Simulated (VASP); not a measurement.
## Moments of BaMn2P2 against U

How do the moments of BaMn2P2 change with U? The starting structure is a measured crystal structure from the Crystallography Open Database. The reference starts from antiferromagnetic moments, in one pattern that fits into this cell.

Method: Kohn-Sham DFT with plane waves and PAW; PBEsol, PBEsol+U (Mn d 2 eV), PBEsol+U (Mn d 4 eV) and PBEsol+U (Mn d 6 eV), in VASP 6.6.1.

**1. Set-up**

It takes space group I4/mmm (No. 139, tetragonal). Conventional cell: a = 4.037 Å, b = 4.037 Å, c = 13.061 Å, α = 90.00°, β = 90.00°, γ = 90.00°. Ba has 8 P at 3.41 Å nearest. Mn has 4 P at 2.46 Å nearest. P has 4 Mn at 2.46 Å and 4 Ba at 3.41 Å nearest. Farther neighbours are not listed.

As a file:

```xyz
5
Lattice="-2.0185 2.0185 6.5305 2.0185 -2.0185 6.5305 2.0185 2.0185 -6.5305" Properties=species:S:1:pos:R:3 pbc="T T T"
Ba    0.0000    0.0000    0.0000
Mn    2.0185    0.0000    3.2652
Mn    0.0000    2.0185    3.2652
P     0.0000    0.0000    8.3982
P     0.0000    0.0000    4.6628
```

**2. Run with PBEsol**

PBEsol restores the gradient expansion of exchange and is tuned for the cells of solids.

Contents of INCAR:

```
SYSTEM = BaMn2P2
PREC = Accurate
ENCUT = 400
EDIFF = 1E-07
NELM = 200
ISMEAR = 0
SIGMA = 0.05
LREAL = .FALSE.
ALGO = Normal
GGA = PS
NBANDS = 31
ISPIN = 2
MAGMOM = 0 4.8 -4.8 0 0
LASPH = .TRUE.
LMAXMIX = 4
LORBIT = 11
LWAVE = .FALSE.
LCHARG = .FALSE.
KPAR = 8
```

Contents of POSCAR:

```
BaMn2P2
1.0
   -2.0185000000      2.0185000000      6.5305000000
    2.0185000000     -2.0185000000      6.5305000000
    2.0185000000      2.0185000000     -6.5305000000
Ba Mn P
1 2 2
Direct
    0.0000000000      0.0000000000      0.0000000000
    0.2500000000      0.7500000000      0.5000000000
    0.7500000000      0.2500000000      0.5000000000
    0.6430000000      0.6430000000      0.0000000000
    0.3570000000      0.3570000000      0.0000000000
```

Contents of KPOINTS:

```
Automatic mesh
0
Gamma
10 10 10
0 0 0
```

The projector-augmented-wave data sets are Ba_sv, Mn_pv and P (PBE family, release 64).

Command:

```bash
mpirun -np 8 vasp_std
```

Log:

```text
[banner, memory and clock lines left out]
running    8 mpi-ranks, on    1 nodes
 distrk:  each k-point on    1 cores,    8 groups
 distr:  one band on    1 cores,    1 groups

 POSCAR found type information on POSCAR BaMnP
 POSCAR found :  3 types and       5 ions
|                                                                             |
|           W    W    AA    RRRRR   N    N  II  N    N   GGGG   !!!           |
|           W    W   A  A   R    R  NN   N  II  NN   N  G    G  !!!           |
|           W    W  A    A  R    R  N N  N  II  N N  N  G       !!!           |
|           W WW W  AAAAAA  RRRRR   N  N N  II  N  N N  G  GGG   !            |
|           WW  WW  A    A  R   R   N   NN  II  N   NN  G    G                |
|           W    W  A    A  R    R  N    N  II  N    N   GGGG   !!!           |
|                                                                             |
|     For optimal performance we recommend to set                             |
|       NCORE = 2 up to number-of-cores-per-socket                            |
|     NCORE specifies how many cores store one orbital (NPAR=cpu/NCORE).      |
|     This setting can greatly improve the performance of VASP for DFT.       |
|     The default, NCORE=1 might be grossly inefficient on modern             |
|     multi-core architectures or massively parallel machines. Do your        |
|     Unfortunately you need to use the default for GW and RPA                |
|     calculations (for HF NCORE is supported but not extensively tested      |
|     yet).                                                                   |
|                                                                             |

|                                                                             |
|               ----> ADVICE to this user running VASP <----                  |
|                                                                             |
|     You enforced a specific xc type in the INCAR file but a different       |
|     [... a line on the potential file left out ...]
|     I HOPE YOU KNOW WHAT YOU ARE DOING!                                     |
|                                                                             |

 LDA part: xc-table for (Slater+PW92), standard interpolation
 POSCAR, INCAR and KPOINTS ok, starting setup
 FFT: planning ... GRIDC
 FFT: planning ... GRID_SOFT
 FFT: planning ... GRID
 WAVECAR not read
 entering main loop
       N       E                     dE             d eps       ncg     rms          rms(c)
DAV:   1     0.388915134996E+03    0.38892E+03   -0.21111E+04 13880   0.125E+03
DAV:   2    -0.104428799696E+02   -0.39936E+03   -0.38219E+03 13688   0.366E+02
DAV:   3    -0.396383146060E+02   -0.29195E+02   -0.28257E+02 16490   0.102E+02
DAV:   4    -0.405547419744E+02   -0.91643E+00   -0.90964E+00 16903   0.165E+01
DAV:   5    -0.405822006618E+02   -0.27459E-01   -0.27444E-01 17277   0.269E+00    0.237E+01
DAV:   6    -0.443875597872E+02   -0.38054E+01   -0.88829E+01 17223   0.697E+01    0.358E+01
DAV:   7    -0.361390601201E+02    0.82485E+01   -0.52620E+01 15851   0.587E+01    0.108E+01
DAV:   8    -0.366103765757E+02   -0.47132E+00   -0.42047E+00 15202   0.108E+01    0.507E+00
DAV:   9    -0.365539391648E+02    0.56437E-01   -0.63338E-01 17260   0.581E+00    0.292E+00
DAV:  10    -0.365692111215E+02   -0.15272E-01   -0.33115E-01 18501   0.413E+00    0.155E+00
DAV:  11    -0.365680192097E+02    0.11919E-02   -0.33649E-02 14178   0.132E+00    0.842E-01
DAV:  12    -0.365680338910E+02   -0.14681E-04   -0.13731E-02 17949   0.915E-01    0.210E-01
DAV:  13    -0.365680251688E+02    0.87222E-05   -0.27867E-03 16074   0.352E-01    0.755E-02
DAV:  14    -0.365680521194E+02   -0.26951E-04   -0.17573E-04 15507   0.885E-02    0.511E-02
DAV:  15    -0.365680599806E+02   -0.78612E-05   -0.28215E-05 15042   0.417E-02    0.199E-02
DAV:  16    -0.365680616251E+02   -0.16445E-05   -0.15717E-05 18060   0.273E-02    0.506E-03
DAV:  17    -0.365680614288E+02    0.19629E-06   -0.13510E-06 13613   0.735E-03    0.332E-03
DAV:  18    -0.365680613931E+02    0.35690E-07   -0.26511E-07 13156   0.324E-03
   1 F= -.36568061E+02 E0= -.36567986E+02  d E =-.151391E-03  mag=     0.0000
```

The job ended after 12 min (8 MPI ranks of AMD EPYC 7R13 (Zen 3), shared host; peak memory 5.2 GiB; 81 min of CPU time).

The logs omit lines about the potential files and the build; timing stands in the text.

OUTCAR, selected parts (step 2):

```text
ion  position               nearest neighbor table
   1  0.000  0.000  0.000-   4 3.41   4 3.41   4 3.41   5 3.41   4 3.41   5 3.41   5 3.41   5 3.41
                             2 3.84   3 3.84   3 3.84   2 3.84   3 3.84   2 3.84   2 3.84   3 3.84
   2  0.250  0.750  0.500-   5 2.46   4 2.46   5 2.46   4 2.46   3 2.85   3 2.85   3 2.85   3 2.85
                             1 3.84   1 3.84   1 3.84   1 3.84
   3  0.750  0.250  0.500-   5 2.46   4 2.46   5 2.46   4 2.46   2 2.85   2 2.85   2 2.85   2 2.85
                             1 3.84   1 3.84   1 3.84   1 3.84
   4  0.643  0.643  0.000-   2 2.46   3 2.46   2 2.46   3 2.46   1 3.41   1 3.41   1 3.41   1 3.41

  LATTYP: Found a body centered tetragonal cell.
 ALAT       =     4.0370000000
 C/A-ratio  =     3.2353232598

 Subroutine GETGRP returns: Found 16 space group operations
 (whereof 16 operations were pure point group operations)

The static configuration has the point symmetry D_4h.

 Found    102 irreducible k-points:

   k-points           NKPTS =    102   k-points in BZ     NKDIM =    102   number of bands    NBANDS=     31

   dimension x,y,z NGX =    48 NGY =   48 NGZ =   48
   dimension x,y,z NGXF=    96 NGYF=   96 NGZF=   96

   ENCUT  =  400.0 eV  29.40 Ry    5.42 a.u.  11.62 11.62 11.62*2*pi/ulx,y,z

   NELECT =      46.0000    total number of electrons

 k-points in reciprocal lattice and weights: Automatic mesh
   0.00000000  0.00000000  0.00000000       0.001
   0.10000000 -0.00000000  0.00000000       0.008
   0.20000000 -0.00000000  0.00000000       0.008
   0.30000000 -0.00000000  0.00000000       0.008
   0.40000000 -0.00000000  0.00000000       0.008
   0.50000000 -0.00000000  0.00000000       0.004
   0.10000000  0.10000000  0.00000000       0.008
   0.20000000  0.10000000  0.00000000       0.016
   0.30000000  0.10000000  0.00000000       0.016
[...]
-0.40000000 -0.40000000  0.40000000       0.002
   0.50000000  0.50000000  0.50000000       0.001

 average (electrostatic) potential at core
       1 -34.6326       2 -69.1161       3 -69.1161       4 -82.6687       5 -82.6687

 E-fermi :   5.4443

 spin component 1
 k-point     1 :       0.0000    0.0000    0.0000
  band No.  band energies     occupation
    ...
     19       3.0177      1.00000
     20       3.2366      1.00000
     21       5.2844      1.00000
     22       5.2844      1.00000
     23       5.4265      0.69240
     24       5.7657      0.00000
     25       5.8020      0.00000
     26       6.7861      0.00000
     27       7.4541      0.00000
     28       7.7771      0.00000
    ...

 k-point     2 :       0.1000   -0.0000    0.0000
  band No.  band energies     occupation
    ...
     19       3.1269      1.00000
     20       3.2916      1.00000
     21       4.9253      1.00000
     22       5.2306      1.00000
     23       5.3753      0.97449
     24       5.7999      0.00000
     25       6.0212      0.00000
     26       6.7768      0.00000
     27       7.3757      0.00000
     28       7.7451      0.00000
    ...

 k-point     3 :       0.2000   -0.0000    0.0000
  band No.  band energies     occupation
    ...
     19       3.3351      1.00000
     20       3.3478      1.00000
     21       4.4234      1.00000
     22       5.0761      1.00000
     23       5.1520      1.00000
     24       5.9624      0.00000
     25       6.1751      0.00000
     26       6.7838      0.00000
     27       7.3726      0.00000
     28       7.4973      0.00000
    ...

 k-point     4 :       0.3000   -0.0000    0.0000
  band No.  band energies     occupation
    ...
     19       3.3153      1.00000
     20       3.6030      1.00000
     21       4.0683      1.00000
     22       4.8516      1.00000
     23       4.8969      1.00000
     24       6.0224      0.00000
     25       6.1989      0.00000
     26       6.8014      0.00000
     27       7.2719      0.00000
     28       7.3521      0.00000
    ...

 k-point     5 :       0.4000   -0.0000    0.0000
  band No.  band energies     occupation
    ...
     19       3.2277      1.00000
     20       3.8402      1.00000
     21       3.8520      1.00000
     22       4.6124      1.00000
     23       4.7561      1.00000
     24       5.9272      0.00000
     25       6.2934      0.00000
     26       6.7036      0.00000
     27       7.1755      0.00000
     28       7.3458      0.00000
    ...

 k-point     6 :       0.5000   -0.0000    0.0000
  band No.  band energies     occupation
    ...
     19       3.1528      1.00000
     20       3.7329      1.00000
     21       3.9906      1.00000
     22       4.4761      1.00000
     23       4.7357      1.00000
     24       5.8843      0.00000
     25       6.3237      0.00000
     26       6.6383      0.00000
     27       7.0772      0.00000
     28       7.4595      0.00000
    ...

  Total       -4.9107613     -4.9107613     -4.5466191      0.0000000      0.0000000      0.0000000
  in kB      -73.9257042    -73.9257042    -68.4439748      0.0000000      0.0000000      0.0000000
  external PRESSURE =     -72.0984611 kB  Pullay stress =       0.0000000 kB

  energy-cutoff  :      400.00
  volume of cell :      106.43
      direct lattice vectors                 reciprocal lattice vectors
    -2.018500000  2.018500000  6.530500000     0.000000000  0.247708695  0.076563816
     2.018500000 -2.018500000  6.530500000     0.247708695  0.000000000  0.076563816
     2.018500000  2.018500000 -6.530500000     0.247708695  0.247708695  0.000000000

 POSITION                                       TOTAL-FORCE (eV/Angst)
 -----------------------------------------------------------------------------------
      0.00000      0.00000      0.00000         0.000000      0.000000     -0.000000
      2.01850     -0.00000      3.26525         0.000000      0.000000     -0.000000
     -0.00000      2.01850      3.26525         0.000000      0.000000      0.000000
      0.00000      0.00000      8.39822         0.000000      0.000000      0.990950
      0.00000      0.00000      4.66278        -0.000000     -0.000000     -0.990950
 -----------------------------------------------------------------------------------
    total drift:                                0.000000     -0.000000      0.000000

  FREE ENERGIE OF THE ION-ELECTRON SYSTEM (eV)
  ---------------------------------------------------
  free  energy   TOTEN  =       -36.5680613931 eV

  energy  without entropy=      -36.5679100020  energy(sigma->0) =      -36.56798570

 total charge
# of ion       s       p       d       tot
------------------------------------------
    1        2.004   5.582   0.310   7.896
    2        0.289   6.266   5.011  11.565
    3        0.289   6.266   5.011  11.565
    4        1.022   1.469   0.000   2.491
    5        1.022   1.469   0.000   2.491
--------------------------------------------------
tot          4.626  21.051  10.331  36.009

 magnetization (x)
# of ion       s       p       d       tot
------------------------------------------
    1        0.000   0.000   0.000   0.000
    2        0.038   0.051   3.279   3.368
    3       -0.038  -0.051  -3.279  -3.368
    4        0.000   0.000   0.000   0.000
    5        0.000   0.000   0.000   0.000
--------------------------------------------------
tot          0.000   0.000   0.000   0.000

[... 1 further part left out ...]
```

The PAW data sets were made with PBE, which is usual practice but a small mismatch for other functionals. At this level the cell is under a tension of 7.2 GPa, so at these settings it is away from equilibrium.

PBEsol: the moments inside the Mn spheres have a mean size of 3.37 μB, and the cell carries 0.00 μB, with a gap of 0.05 eV on the mesh.

**3. Run with PBEsol+U (Mn d 2 eV)**

The U is chosen by hand, not computed for this crystal, and pushes the named shell towards whole occupations. Against step 2 the input has LDAU = .TRUE., LDAUTYPE = 2, LDAUL = -1 2 -1, LDAUU = 0 2 0, LDAUJ = 0 0 0 and LDAUPRINT = 1.

Changes to INCAR since step 2:

```diff
@@ -13,2 +13,8 @@
 MAGMOM = 0 4.8 -4.8 0 0
+LDAU = .TRUE.
+LDAUTYPE = 2
+LDAUL = -1 2 -1
+LDAUU = 0 2 0
+LDAUJ = 0 0 0
+LDAUPRINT = 1
 LASPH = .TRUE.
```

POSCAR is that of step 2.

KPOINTS is that of step 2.

Command:

```bash
mpirun -np 8 vasp_std
```

Log:

```text
[banner, memory and clock lines left out]
running    8 mpi-ranks, on    1 nodes
[...]
[... a notice as in an earlier step ...]

 [... a notice as in an earlier step ...]

 LDA part: xc-table for (Slater+PW92), standard interpolation
 POSCAR, INCAR and KPOINTS ok, starting setup
[...]
entering main loop
       N       E                     dE             d eps       ncg     rms          rms(c)
DAV:   1     0.392790852883E+03    0.39279E+03   -0.21125E+04 13864   0.125E+03
DAV:   2    -0.721461336174E+01   -0.40001E+03   -0.38298E+03 13671   0.366E+02
DAV:   3    -0.363576755247E+02   -0.29143E+02   -0.28284E+02 16533   0.102E+02
DAV:   4    -0.372466264912E+02   -0.88895E+00   -0.88390E+00 17042   0.165E+01
[...]
DAV:  17    -0.341411418648E+02   -0.68003E-06   -0.26481E-06 15462   0.177E-02    0.697E-03
DAV:  18    -0.341411419986E+02   -0.13385E-06   -0.69153E-07 13090   0.463E-03    0.280E-03
DAV:  19    -0.341411419214E+02    0.77181E-07   -0.21180E-07 11965   0.416E-03
   1 F= -.34141142E+02 E0= -.34141142E+02  d E =-.644838E-08  mag=     0.0000
```

The job ended after 7.1 min (8 MPI ranks; peak memory 5.2 GiB; 56 min of CPU time).

From OUTCAR (step 3):

```text
  Total       -1.0038499     -1.0038499     -1.4120181      0.0000000      0.0000000      0.0000000
  in kB      -15.1117736    -15.1117736    -21.2562632      0.0000000      0.0000000      0.0000000
  external PRESSURE =     -17.1599368 kB  Pullay stress =       0.0000000 kB

 POSITION                                       TOTAL-FORCE (eV/Angst)
 -----------------------------------------------------------------------------------
      0.00000      0.00000      0.00000         0.000000      0.000000     -0.000000
      2.01850     -0.00000      3.26525         0.000000      0.000000     -0.000000
     -0.00000      2.01850      3.26525         0.000000      0.000000      0.000000
      0.00000      0.00000      8.39822         0.000000      0.000000      0.108525
      0.00000      0.00000      4.66278        -0.000000     -0.000000     -0.108525
 -----------------------------------------------------------------------------------
    total drift:                                0.000000     -0.000000      0.000000

  FREE ENERGIE OF THE ION-ELECTRON SYSTEM (eV)
  ---------------------------------------------------
  free  energy   TOTEN  =       -34.1411419214 eV

  energy  without entropy=      -34.1411419150  energy(sigma->0) =      -34.14114192

 magnetization (x)
# of ion       s       p       d       tot
------------------------------------------
    1        0.000   0.000   0.000   0.000
    2        0.044   0.061   3.802   3.906
    3       -0.044  -0.061  -3.802  -3.906
    4        0.000   0.000   0.000   0.000
    5        0.000   0.000   0.000   0.000
--------------------------------------------------
tot          0.000   0.000   0.000   0.000

[... 2 parts as in an earlier step ...]

[... 1 further part left out ...]
[key lines of the parts left out:]
E-fermi :   5.4503
```

PBEsol+U (Mn d 2 eV): the moments inside the Mn spheres have a mean size of 3.91 μB, and the cell carries 0.00 μB, with a gap of 0.31 eV on the mesh.

**4. Run with PBEsol+U (Mn d 4 eV)**

Against step 2 the input has LDAU = .TRUE., LDAUTYPE = 2, LDAUL = -1 2 -1, LDAUU = 0 4 0, LDAUJ = 0 0 0 and LDAUPRINT = 1.

Changes to INCAR since step 3:

```diff
@@ -16,3 +16,3 @@
 LDAUL = -1 2 -1
-LDAUU = 0 2 0
+LDAUU = 0 4 0
 LDAUJ = 0 0 0
```

POSCAR is that of step 3.

KPOINTS is that of step 3.

Command:

```bash
mpirun -np 8 vasp_std
```

Log:

```text
[... set-up lines as in an earlier step ...]
 entering main loop
       N       E                     dE             d eps       ncg     rms          rms(c)
DAV:   1     0.396503132911E+03    0.39650E+03   -0.21139E+04 13864   0.125E+03
DAV:   2    -0.413029833418E+01   -0.40063E+03   -0.38380E+03 13647   0.367E+02
DAV:   3    -0.332628883159E+02   -0.29133E+02   -0.28288E+02 16691   0.102E+02
DAV:   4    -0.341388539160E+02   -0.87597E+00   -0.87137E+00 16906   0.165E+01
[...]
DAV:  16    -0.322961696908E+02   -0.78937E-06   -0.10482E-06 14201   0.792E-03    0.345E-03
DAV:  17    -0.322961695856E+02    0.10519E-06   -0.21514E-07 12191   0.240E-03    0.175E-03
DAV:  18    -0.322961696096E+02   -0.24057E-07   -0.46629E-08  9822   0.170E-03
   1 F= -.32296170E+02 E0= -.32296170E+02  d E =-.318663E-12  mag=     0.0000
```

Elapsed: 7.6 min, on 8 MPI ranks; peak memory 5.2 GiB.

[end of part 1 of 2]

[Lines on the potential files, build, host, timing and source positions are cut from VASP's logs without a mark.]

[Logs are printed without paths, hosts, clocks, repeated set-up lines and the standing remarks that a program may print on its own settings, such as how far it seeks lower states.]

[Hosts, paths, dates, database ids (printed as entryN), source tags and the programs' standing remarks are cut or masked in the printed files.]
